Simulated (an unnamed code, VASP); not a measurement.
# AlN in two plane-wave programs, part 2 of 2

Wanted: the spread between two codes on one cell, functional and k mesh. The structure shown is the start of the unnamed-code relaxation below; VASP solves that cell, so the two are compared at the walk's first step.

VASP 6.6.1 and the unnamed code.

So far. Step 3 (VASP: single point, LDA, start cell, pair 1): The run ends at a pressure of 17.15 GPa, with forces up to 0.18 eV/Å.

**6. VASP: single point, LDA, start cell, pair 2**

Level of this step: LDA; plane waves and PAW (N, Al) (VASP).

The same cell, functional (in two slightly different forms) and mesh now go to VASP, with its own data sets.

Input file INCAR:

```
SYSTEM = AlN
PREC = Accurate
ENCUT = 520
EDIFF = 1E-06
NELM = 120
ISMEAR = 0
SIGMA = 0.01
LREAL = .FALSE.
ALGO = Normal
GGA = CA
NBANDS = 14
LORBIT = 11
LWAVE = .FALSE.
LCHARG = .FALSE.
ISIF = 2
LASPH = .TRUE.
GGA_COMPAT = .FALSE.
EFERMI = MIDGAP
KPAR = 2
```

Input file POSCAR:

```
AlN
1.0
    3.0577360000      0.0000000000      0.0000000000
   -1.5288680000      2.6480770000      0.0000000000
    0.0000000000      0.0000000000      4.9431750000
N Al
2 2
Direct
    0.3333333963      0.6666667925      0.3809903554
    0.6666666037      0.3333332075      0.8809902542
    0.3333333963      0.6666667925      0.9990097458
    0.6666666037      0.3333332075      0.4990098469
```

Input file KPOINTS:

```
Automatic mesh
0
Gamma
9 9 6
0 0 0
```

Potentials, in the order of the species: N and Al (LDA family, release 64).

Run with:

```
> mpirun -np 2 vasp_std
```

Numbers of over 12 decimals in the logs are rounded to 6 here.

The log of the run:

```text
[... set-up lines as in an earlier step ...]
 entering main loop
       N       E                     dE             d eps       ncg     rms          rms(c)
DAV:   1     0.439950512203E+02    0.43995E+02   -0.75241E+03  1344   0.103E+03
DAV:   2    -0.345314480993E+02   -0.78526E+02   -0.71055E+02  1898   0.196E+02
DAV:   3    -0.380442817731E+02   -0.35128E+01   -0.34956E+01  1776   0.432E+01
DAV:   4    -0.380646160593E+02   -0.20334E-01   -0.20330E-01  1560   0.396E+00
[...]
DAV:  10    -0.328217275447E+02   -0.16682E-03   -0.81907E-04  1518   0.196E-01    0.106E-01
DAV:  11    -0.328216749534E+02    0.52591E-04   -0.10923E-04  1686   0.844E-02    0.193E-02
DAV:  12    -0.328216746196E+02    0.33380E-06   -0.18979E-06  1492   0.108E-02
   1 F= -.32821675E+02 E0= -.32821675E+02  d E =0.000000E+00
```

Hardware: 2 MPI ranks of AMD EPYC 7R43 (Zen 3), shared host.

Parts of OUTCAR (step 6):

```text
  Total        1.7134888      1.7134888      0.5072102      0.0000000      0.0000000      0.0000000
  in kB       68.5891273     68.5891245     20.3030806      0.0000000      0.0000000      0.0000000
  external PRESSURE =      52.4937775 kB  Pullay stress =       0.0000000 kB

 POSITION                                       TOTAL-FORCE (eV/Angst)
 -----------------------------------------------------------------------------------
      0.00000      1.76538      1.88330         0.000000      0.000000     -0.128037
      1.52887      0.88269      4.35489         0.000000     -0.000000     -0.128037
      0.00000      1.76538      4.93828        -0.000000     -0.000000      0.128037
      1.52887      0.88269      2.46669        -0.000000     -0.000000      0.128037
 -----------------------------------------------------------------------------------
    total drift:                               -0.000000     -0.000216     -0.000629

  FREE ENERGIE OF THE ION-ELECTRON SYSTEM (eV)
  ---------------------------------------------------
  free  energy   TOTEN  =       -32.8216746196 eV

  energy  without entropy=      -32.8216746196  energy(sigma->0) =      -32.82167462

[... 1 part as in an earlier step ...]

[... 2 further parts left out ...]
[key lines of the parts left out:]
E-fermi :   8.5942
```

The run ends at a pressure of 5.25 GPa, with forces up to 0.13 eV/Å.

**7. Comparison**

Forces (eV/Å; atoms numbered as in POSCAR):

| atom | unnamed code x, y, z | VASP x, y, z |
| --- | --- | --- |
| N1 | 0.000, 0.000, -0.124 | 0.000, 0.000, -0.128 |
| N2 | 0.000, 0.000, -0.124 | 0.000, 0.000, -0.128 |
| Al3 | 0.000, 0.000, 0.124 | 0.000, 0.000, 0.128 |
| Al4 | 0.000, 0.000, 0.124 | 0.000, 0.000, 0.128 |

The forces differ by 2.2 meV/Å r.m.s., which is 3.0 % of the r.m.s. force of 0.074 eV/Å (both taken over all components).

**8. The unnamed code: relaxation, LDA**

The two programs are compared at the cell with which this relaxation starts, whose forces are those of its first step. The cell compared in this pair holds 39.45 Å³, against 40.03 Å³ for the pair before.

The structure compared here is the start of the unnamed-code relaxation; VASP solves that cell, so the two are compared at the walk's first step.

Input file input.yaml:

```yaml
crystal:
  lattice:
    - [3.0268500179, 0.0, 0.0]
    - [-1.513425009, 2.621329009, 0.0]
    - [0.0, 0.0, 4.9723243465]
  atoms:
    - { symbol: "N", position: [0.3333333333, 0.6666666667, 0.3795088593] }
    - { symbol: "N", position: [0.6666666667, 0.3333333333, 0.8795088593] }
    - { symbol: Al, position: [0.3333333333, 0.6666666667, 0.0004911407] }
    - { symbol: Al, position: [0.6666666667, 0.3333333333, 0.5004911407] }
kpoints:
  mp_grid: { grid: [9, 9, 6] }
hamiltonian:
  xc: lda
  pseudopotentials: { kind: paw, paw: { folder: soft_1 }, xc_functional: pbe }
scf:
  occupations: { method: fixed }
output:
  forces: true
  stress: true
  eigenvalues: true
relax:
  adjacent_minimum: "off"
  f_tol: 0.001
  max_steps: 60
  cell: { stress_tol: 0.01, fix: [a, b, gamma] }
```

Run with:

```
> dft run input.yaml --threads 8 --pin off --max-ram 16384MiB --backend cpu --events-out ev --progress --plain --runs-dir out
```

The log of the run:

```text
[...]
Crystal: 4 atoms, lattice volume = 39.452 Å³
Basis set: ecut = 420 eV, 761 PW (Γ)
Bands: 12, of which v1, the nominal top of the filled ones, is band 8 counted from 1 (7 counted from 0)
Symmetry: 12 space group operations
[...]
k-points: 48 of 486 (time reversal used)
[...]
--- Relaxed structure (6 steps of the walk, 6 accepted, 2 SCFs on fresh bases) ---
[...]
cell:  # Å, volume = 39.6739 Å³
    - [3.026850, 2.8867427455058364e-11, 0]
    - [-1.513425, 2.621329, 0]
    - [0, 0, 5.000262]
  atoms:
    - { symbol: N, position: [0.333333, 0.666667, 0.378044] }
    - { symbol: N, position: [0.666667, 0.333333, 0.878044] }
    - { symbol: Al, position: [0.333333, 0.666667, 0.00195575] }
    - { symbol: Al, position: [0.666667, 0.333333, 0.501956] }
[key lines of the parts left out:]
SCF converged after 4 iterations
Free energy (F): -1779.662237 eV
Fermi energy:    7.267059 eV
P = ⅓ Tr σ = 6.8182 GPa (68.182 kbar)
```

Wall time 3.8 s (8 threads of Arm Neoverse V1, shared host); peak memory 0.36 GiB.

**9. VASP: single point, LDA, start cell, pair 3**

The same cell, functional (in two slightly different forms) and mesh now go to VASP, with its own data sets.

INCAR is that of step 6.

Input file POSCAR:

```
AlN
1.0
    3.0268500000      0.0000000000      0.0000000000
   -1.5134250000      2.6213290000      0.0000000000
    0.0000000000      0.0000000000      4.9723240000
N Al
2 2
Direct
    0.3333333969      0.6666667938      0.3795088574
    0.6666666031      0.3333332062      0.8795088574
    0.3333333969      0.6666667938      0.0004911184
    0.6666666031      0.3333332062      0.5004911184
```

KPOINTS is that of step 6.

Run with:

```
> mpirun -np 2 vasp_std
```

The log of the run:

```text
[... set-up lines as in an earlier step ...]
 entering main loop
       N       E                     dE             d eps       ncg     rms          rms(c)
DAV:   1     0.413580141774E+02    0.41358E+02   -0.76550E+03  1352   0.103E+03
DAV:   2    -0.348761715563E+02   -0.76234E+02   -0.70118E+02  1848   0.198E+02
DAV:   3    -0.380810434963E+02   -0.32049E+01   -0.31925E+01  1836   0.423E+01
DAV:   4    -0.380992174697E+02   -0.18174E-01   -0.18171E-01  1458   0.382E+00
[...]
DAV:  10    -0.327800974772E+02   -0.14737E-03   -0.69373E-04  1536   0.188E-01    0.100E-01
DAV:  11    -0.327800494504E+02    0.48027E-04   -0.10033E-04  1674   0.816E-02    0.174E-02
DAV:  12    -0.327800492764E+02    0.17401E-06   -0.14071E-06  1496   0.983E-03
   1 F= -.32780049E+02 E0= -.32780049E+02  d E =0.000000E+00
```

From OUTCAR (step 9):

```text
  Total        3.0399907      3.0399907      0.5112431      0.0000000      0.0000000      0.0000000
  in kB      123.4556552    123.4556558     20.7618559      0.0000000      0.0000000      0.0000000
  external PRESSURE =      89.2243890 kB  Pullay stress =       0.0000000 kB

 POSITION                                       TOTAL-FORCE (eV/Angst)
 -----------------------------------------------------------------------------------
      0.00000      1.74755      1.88704        -0.000000      0.000000     -0.145740
      1.51342      0.87378      4.37320         0.000000     -0.000000     -0.145740
      0.00000      1.74755      0.00244         0.000000      0.000000      0.145740
      1.51342      0.87378      2.48860         0.000000      0.000000      0.145740
 -----------------------------------------------------------------------------------
    total drift:                               -0.000000     -0.000215     -0.000382

  FREE ENERGIE OF THE ION-ELECTRON SYSTEM (eV)
  ---------------------------------------------------
  free  energy   TOTEN  =       -32.7800492764 eV

  energy  without entropy=      -32.7800492764  energy(sigma->0) =      -32.78004928

[... 1 part as in an earlier step ...]

[... 2 further parts left out ...]
[key lines of the parts left out:]
E-fermi :   8.7343
```

The run ends at a pressure of 8.92 GPa, with forces up to 0.15 eV/Å.

**10. Differences**

Forces (eV/Å; atoms numbered as in POSCAR):

| atom | unnamed code x, y, z | VASP x, y, z |
| --- | --- | --- |
| N1 | 0.000, 0.000, -0.138 | 0.000, 0.000, -0.146 |
| N2 | 0.000, 0.000, -0.138 | 0.000, 0.000, -0.146 |
| Al3 | 0.000, 0.000, 0.138 | 0.000, 0.000, 0.146 |
| Al4 | 0.000, 0.000, 0.138 | 0.000, 0.000, 0.146 |

The forces differ by 4.4 meV/Å r.m.s., which is 5.3 % of the r.m.s. force of 0.084 eV/Å (both taken over all components).

**11. Outcome**

```json
{
 "r.m.s. force difference (single point, LDA, start cell, pair 1)": "9.2 meV/Å",
 "r.m.s. force difference (single point, LDA, start cell, pair 2)": "2.2 meV/Å",
 "r.m.s. force difference (single point, LDA, start cell, pair 3)": "4.4 meV/Å"
}
```

What this shows: The r.m.s. force difference is 9.2 meV/Å (single point, LDA, start cell, pair 1), within the 12 meV/Å picked in this series as the mark of a large difference. 11 further pairs of this series are not shown here. Such differences can come from data sets, numerical settings and the points named under the comparisons, not from the functional's error against experiment.

[Lines on the potential files, build, host, timing and source positions are cut from VASP's logs without a mark.]

[Logs are printed without paths, hosts, clocks, repeated set-up lines and the standing remarks that a program may print on its own settings, such as how far it seeks lower states.]

[Hosts, paths, dates, database ids (printed as entryN), source tags and the programs' standing remarks are cut or masked in the printed files.]

[VASP runs that did not converge can be left out without a line of their own.]
